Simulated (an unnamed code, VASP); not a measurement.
# Two plane-wave programs on PPt

```
CELL_PARAMETERS angstrom
3.68149 0.00000 0.00000
-1.84075 3.18827 0.00000
0.00000 0.00000 6.43990
ATOMIC_POSITIONS crystal
P 0.66667 0.33333 0.49838
P 0.33333 0.66667 0.99838
Pt 0.66667 0.33333 0.87662
Pt 0.33333 0.66667 0.37662
```

Alike in both runs: task single point; functional PBE; k mesh 15 × 15 × 8; occupations gaussian, width 0.1 eV; no spin polarisation.

|  | VASP | unnamed code |
| --- | --- | --- |
| version | VASP 6.6.1 | unnamed code |
| potentials or method | VASP PAW PBE potentials, release 64 (P, Pt) | scalar-relativistic, plane waves, PAW |
| plane-wave cutoff (eV) | 520 | 420 |
| valence electrons in the cell | 30 | 46 |

```tsv
	VASP	unnamed code	unnamed code less VASP
gap on the k mesh at the Fermi level (eV)	none	none	-
pressure (GPa)	4.0	4.2	+0.20
largest component of the traceless stress (GPa)	4.83	4.80	-0.030
rms of the force components (eV/Å)	0.596	0.593	-0.0031
```

Atom by atom the forces differ by 0.003 eV/Å (rms over components). A gap of «none» marks a metal or a gap that the smearing closes. The two sets of potentials don't hold the same shells in valence.

Caveats: forces of over 1 eV/Å show positions far from the minimum, so gaps and moduli don't describe the material at rest. Spin-orbit coupling is left out, which matters for the levels of Pt.

Cost of the runs:

- unnamed code: 52 s of wall time on 1 thread (processor not recorded), started by `dft run input.yaml --threads 1 --pin off --max-ram 1331MiB --backend cpu --events-out ev --progress --plain --runs-dir out`.

Each run was timed once on a shared host, so it is rough. A time includes anything else that the run computed. The unnamed code was a development build. These times show the scale of the cost.
